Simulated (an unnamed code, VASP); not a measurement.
# CsFeO2: VASP beside the unnamed code, part 2 of 2

One calculation is typed for both programs; each brings its own data sets. How far apart do they land? The cell is taken from a series of runs on this material, whose earlier steps may have relaxed, scaled, displaced or heated it; both programs get it as it stands.

VASP 6.6.1 and the unnamed code.

So far: Set-up; the unnamed code: single point, HSE06.

In doubt: where a d or f shell is part filled, a hybrid can land on a higher state (step 2), so the values of those runs are not to be relied on.

## (3) VASP: single point, HSE06

Level of this step: HSE06, spin-polarised from a ferromagnetic start; plane waves and PAW (Cs_sv, Fe, O) (VASP).

The same cell, functional, mesh and smearing now go to VASP, with its own data sets.

Lines of VASP's logs that name or quote its potential files are left out.

The run reads the wave functions of an earlier VASP run, which isn't shown here.

INCAR

```
SYSTEM = CsFeO2
PREC = Accurate
ENCUT = 520
EDIFF = 1E-06
NELM = 100
ISMEAR = -1
SIGMA = 0.02
LREAL = .FALSE.
ALGO = Normal
LHFCALC = .TRUE.
AEXX = 0.25
GGA = PE
HFSCREEN = 0.208
LASPH = .TRUE.
NBANDS = 47
ISPIN = 2
MAGMOM = -0.01 -0.01 3.84 3.84 0.33 0.33 0.33 0.33
LMAXMIX = 4
PRECFOCK = Fast
LORBIT = 11
LWAVE = .FALSE.
LCHARG = .FALSE.
KPAR = 8
NCORE = 2
ISIF = 2
```

POSCAR

```
CsFeO2
1.0
    0.0000000000      4.3006251767      4.3006251767
    4.3006251767      0.0000000000      4.3006251767
    4.3006251767      4.3006251767      0.0000000000
Cs Fe O
2 2 4
Direct
    0.5000000000      0.5000000000      0.5000000000
    0.7500000000      0.7500000000      0.7500000000
    0.0000000000      0.0000000000      0.0000000000
    0.2500000000      0.2500000000      0.2500000000
    0.1250000000      0.1250000000      0.1250000000
    0.1250000000      0.1250000000      0.6250000000
    0.1250000000      0.6250000000      0.1250000000
    0.6250000000      0.1250000000      0.1250000000
```

KPOINTS

```
Automatic mesh
0
Gamma
4 4 4
0 0 0
```

Potentials, in the order of the species: Cs_sv, Fe and O (PBE family, release 64).

Started as:

```bash
$ mpirun -np 16 vasp_std
```

Numbers of over 12 decimals in the logs are rounded to 6 here.

What it wrote:

```text
[banner, memory and clock lines left out]
running   16 mpi-ranks, on    1 nodes
 distrk:  each k-point on    2 cores,    8 groups
 distr:  one band on    2 cores,    1 groups

 POSCAR found type information on POSCAR CsFeO
 POSCAR found :  3 types and       8 ions
 LDA part: xc-table for (Slater+PW92), standard interpolation
 found WAVECAR, reading the header
 POSCAR, INCAR and KPOINTS ok, starting setup
 FFT: planning ... GRIDC
 FFT: planning ... GRID_SOFT
 FFT: planning ... GRID
 reading WAVECAR
 the WAVECAR file was read successfully
 initial charge from wavefunction
 entering main loop
       N       E                     dE             d eps       ncg     rms          rms(c)
DAV:   1    -0.659106980875E+02   -0.65911E+02   -0.22258E+00  2023   0.195E+01    0.103E+01
DAV:   2    -0.659426598639E+02   -0.31962E-01   -0.20225E+00  2003   0.231E+01    0.124E+01
DAV:   3    -0.660657351280E+02   -0.12308E+00   -0.68877E-01  2023   0.413E+00    0.719E+00
DAV:   4    -0.660364730051E+02    0.29262E-01   -0.64757E-02  2153   0.383E+00    0.341E+00
DAV:   5    -0.660432310004E+02   -0.67580E-02   -0.21129E-02  1985   0.833E-01    0.200E+00
DAV:   6    -0.660397089955E+02    0.35220E-02   -0.66229E-03  2308   0.154E+00    0.159E+00
DAV:   7    -0.660400625899E+02   -0.35359E-03   -0.21383E-03  2035   0.380E-01    0.935E-01
DAV:   8    -0.660398686508E+02    0.19394E-03   -0.50471E-04  2138   0.323E-01    0.430E-01
DAV:   9    -0.660398995573E+02   -0.30907E-04   -0.17468E-04  2123   0.880E-02    0.268E-01
DAV:  10    -0.660398765615E+02    0.22996E-04   -0.45398E-05  2306   0.133E-01    0.196E-01
DAV:  11    -0.660398786489E+02   -0.20874E-05   -0.16025E-05  1906   0.437E-02    0.124E-01
DAV:  12    -0.660398787135E+02   -0.64610E-07   -0.33215E-06  1603   0.193E-02
   1 F= -.66039879E+02 E0= -.66039879E+02  d E =-.676969E-12  mag=     9.9981
```

OUTCAR, selected parts (step 3):

```text
ion  position               nearest neighbor table
   1  0.500  0.500  0.500-
   2  0.750  0.750  0.750-
   3  0.000  0.000  0.000-   5 1.86   6 1.86   7 1.86   8 1.86
   4  0.250  0.250  0.250-   5 1.86   6 1.86   7 1.86   8 1.86
   5  0.125  0.125  0.125-   3 1.86   4 1.86
   6  0.125  0.125  0.625-   3 1.86   4 1.86
   7  0.125  0.625  0.125-   3 1.86   4 1.86
   8  0.625  0.125  0.125-   3 1.86   4 1.86

  LATTYP: Found a face centered cubic cell.
 ALAT       =     8.6012503534

 Subroutine GETGRP returns: Found 48 space group operations
 (whereof 24 operations were pure point group operations)

The static configuration has the point symmetry T_d .
 The point group associated with its full space group is O_h .

 Found      8 irreducible k-points:

   k-points           NKPTS =      8   k-points in BZ     NKDIM =     64   number of bands    NBANDS=     47

   dimension x,y,z NGX =    48 NGY =   48 NGZ =   48
   dimension x,y,z NGXF=    96 NGYF=   96 NGZF=   96

   ENCUT  =  520.0 eV  38.22 Ry    6.18 a.u.  11.31 11.31 11.31*2*pi/ulx,y,z

   NELECT =      58.0000    total number of electrons

 k-points in reciprocal lattice and weights: Automatic mesh
   0.00000000  0.00000000  0.00000000       0.016
   0.25000000  0.00000000  0.00000000       0.125
   0.50000000  0.00000000  0.00000000       0.062
   0.25000000  0.25000000  0.00000000       0.094
   0.50000000  0.25000000  0.00000000       0.375
  -0.25000000  0.25000000  0.00000000       0.188
   0.50000000  0.50000000  0.00000000       0.047
  -0.25000000  0.50000000  0.25000000       0.094

  exchange ACFDT corr.  =         0.00000000  see jH, gK, PRB 81, 115126

 average (electrostatic) potential at core
       1 -44.6660       2 -44.6660       3 -43.3623       4 -43.3623       5 -65.8495
       6 -65.8495       7 -65.8495       8 -65.8495

 E-fermi :   1.6183

 spin component 1
 k-point     1 :       0.0000    0.0000    0.0000
  band No.  band energies     occupation
    ...
     30      -0.6473      1.00000
     31      -0.6473      1.00000
     32       1.1326      1.00000
     33       1.1326      1.00000
     34       1.1326      1.00000
     35       4.9949      0.00000
     36       7.2881      0.00000
     37       7.2881      0.00000
     38       7.2881      0.00000
     39       7.7465      0.00000
    ...

 k-point     2 :       0.2500    0.0000    0.0000
  band No.  band energies     occupation
    ...
     30      -0.5811      1.00000
     31      -0.5811      1.00000
     32       0.3780      1.00000
     33       0.9943      1.00000
     34       0.9943      1.00000
     35       5.8496      0.00000
     36       7.0265      0.00000
     37       7.0265      0.00000
     38       7.3983      0.00000
     39       8.1227      0.00000
    ...

 k-point     3 :       0.5000    0.0000    0.0000
  band No.  band energies     occupation
    ...
     30      -0.6877      1.00000
     31      -0.5102      1.00000
     32      -0.5102      1.00000
     33       0.8562      1.00000
     34       0.8562      1.00000
     35       6.5765      0.00000
     36       6.9675      0.00000
     37       7.3059      0.00000
     38       7.3059      0.00000
     39       7.5706      0.00000
    ...

 k-point     4 :       0.2500    0.2500    0.0000
  band No.  band energies     occupation
    ...
     30      -0.6389      1.00000
     31      -0.5753      1.00000
     32       0.4579      1.00000
     33       0.8124      1.00000
     34       0.8124      1.00000
     35       6.1257      0.00000
     36       6.3420      0.00000
     37       7.5436      0.00000
     38       7.5436      0.00000
     39       7.9615      0.00000
    ...

 k-point     5 :       0.5000    0.2500    0.0000
  band No.  band energies     occupation
    ...
     30      -0.5953      1.00000
     31      -0.5635      1.00000
     32      -0.3012      1.00000
     33       0.5657      1.00000
     34       0.6681      1.00000
     35       6.4138      0.00000
     36       6.6476      0.00000
     37       7.3218      0.00000
     38       7.3245      0.00000
     39       7.7944      0.00000
    ...

 k-point     6 :      -0.2500    0.2500    0.0000
  band No.  band energies     occupation
    ...
     30      -0.6572      1.00000
     31      -0.5026      1.00000
     32      -0.0895      1.00000
     33       0.5643      1.00000
     34       0.8546      1.00000
     35       6.4865      0.00000
     36       6.8256      0.00000
     37       7.1227      0.00000
     38       7.1967      0.00000
     39       7.4587      0.00000
    ...

  Total        0.3427558      0.3427558      0.3427558      0.0000000      0.0000000      0.0000000
  in kB        3.4519990      3.4519990      3.4519990      0.0000000      0.0000000      0.0000000
  external PRESSURE =       3.4519990 kB  Pullay stress =       0.0000000 kB

  energy-cutoff  :      520.00
  volume of cell :      159.08
      direct lattice vectors                 reciprocal lattice vectors
     0.000000000  4.300625177  4.300625177    -0.116262166  0.116262166  0.116262166
     4.300625177  0.000000000  4.300625177     0.116262166 -0.116262166  0.116262166
     4.300625177  4.300625177  0.000000000     0.116262166  0.116262166 -0.116262166

 POSITION                                       TOTAL-FORCE (eV/Angst)
 -----------------------------------------------------------------------------------
      4.30063      4.30063      4.30063         0.000000     -0.000000     -0.000000
      6.45094      6.45094      6.45094         0.000000      0.000000      0.000000
      0.00000      0.00000      0.00000         0.000000     -0.000000      0.000000
      2.15031      2.15031      2.15031        -0.000000     -0.000000     -0.000000
      1.07516      1.07516      1.07516        -0.000000      0.000000      0.000000
      3.22547      3.22547      1.07516        -0.000000      0.000000      0.000000
      3.22547      1.07516      3.22547         0.000000     -0.000000     -0.000000
      1.07516      3.22547      3.22547        -0.000000     -0.000000     -0.000000
 -----------------------------------------------------------------------------------
    total drift:                               -0.000000      0.000001     -0.000001

  FREE ENERGIE OF THE ION-ELECTRON SYSTEM (eV)
  ---------------------------------------------------
  free  energy   TOTEN  =       -66.0398787135 eV

  energy  without entropy=      -66.0398787135  energy(sigma->0) =      -66.03987871

 total charge
# of ion       s       p       d       tot
------------------------------------------
    1        2.138   4.741   0.025   6.904
    2        2.138   4.741   0.025   6.904
    3        0.444   0.678   5.862   6.984
    4        0.444   0.678   5.862   6.984
    5        1.558   3.483   0.000   5.041
    6        1.558   3.483   0.000   5.041
    7        1.558   3.483   0.000   5.041
    8        1.558   3.483   0.000   5.041
--------------------------------------------------
tot         11.397  24.768  11.775  47.940

 magnetization (x)
# of ion       s       p       d       tot
------------------------------------------
    1       -0.000  -0.001  -0.002  -0.003
    2       -0.000  -0.001  -0.002  -0.003
    3        0.024   0.088   4.062   4.174
    4        0.024   0.088   4.062   4.174
    5        0.019   0.311   0.000   0.330
    6        0.019   0.311   0.000   0.330
    7        0.019   0.311   0.000   0.330
    8        0.019   0.311   0.000   0.330
--------------------------------------------------
tot          0.125   1.417   8.118   9.661

[... 6 further parts left out ...]
```

The run ends at a pressure of 0.35 GPa.

## (4) Comparison

Known differences besides the potentials themselves: exact exchange at q = 0 is treated differently, which shows on coarse meshes; VASP keeps PBE cores, the unnamed code makes them for the functional; the data sets hold 74 valence electrons in the unnamed code (on its default PAW (the set named soft_2) files) and 58 in VASP; the cutoff is 420 eV in the unnamed code and 520 eV in VASP; VASP takes a coarser grid for exact exchange (PRECFOCK = Fast); site moments are counted in spheres of each program's own size. Total energies have different zeros and are not compared.

The two programs side by side:

```tsv
quantity	unnamed code	VASP	difference
gap on the k mesh (eV)	2.789	2.715	+0.075
total moment (μB)	10.00	10.00	0.00
moment on Fe4 (μB)	3.84	4.17	-0.34
moment on Fe3 (μB)	3.84	4.17	-0.34
moment on O6 (μB)	0.33	0.33	0.00
moment on O5 (μB)	0.33	0.33	0.00
moment on O7 (μB)	0.33	0.33	0.00
moment on O8 (μB)	0.33	0.33	0.00
```

A gap on the mesh is an upper bound, since the band edges may lie between its points. VASP's last cycles still show a density residual of 1e-02, so its state may not be settled.

## (5) Results

```yaml
difference_in_gap_on_the_k_mesh_single_point_hse06: 0.075 eV
```

The difference in gap on the k mesh is 0.075 eV (single point, HSE06), within the 0.08 eV picked in this series as the mark of a large difference. The data sets hold unlike numbers of valence electrons (74 in the unnamed code and 58 in VASP), so part of the differences may come from the potentials. How closely two codes agree says nothing of how well the functional describes the real material.

[Lines on the potential files, build, host, timing and source positions are cut from VASP's logs without a mark.]

[Logs are printed without paths, hosts, clocks, repeated set-up lines and the standing remarks that a program may print on its own settings, such as how far it seeks lower states.]

[Hosts, paths, dates, database ids (printed as entryN), source tags and the programs' standing remarks are cut or masked in the printed files.]

[VASP runs that did not converge can be left out without a line of their own.]
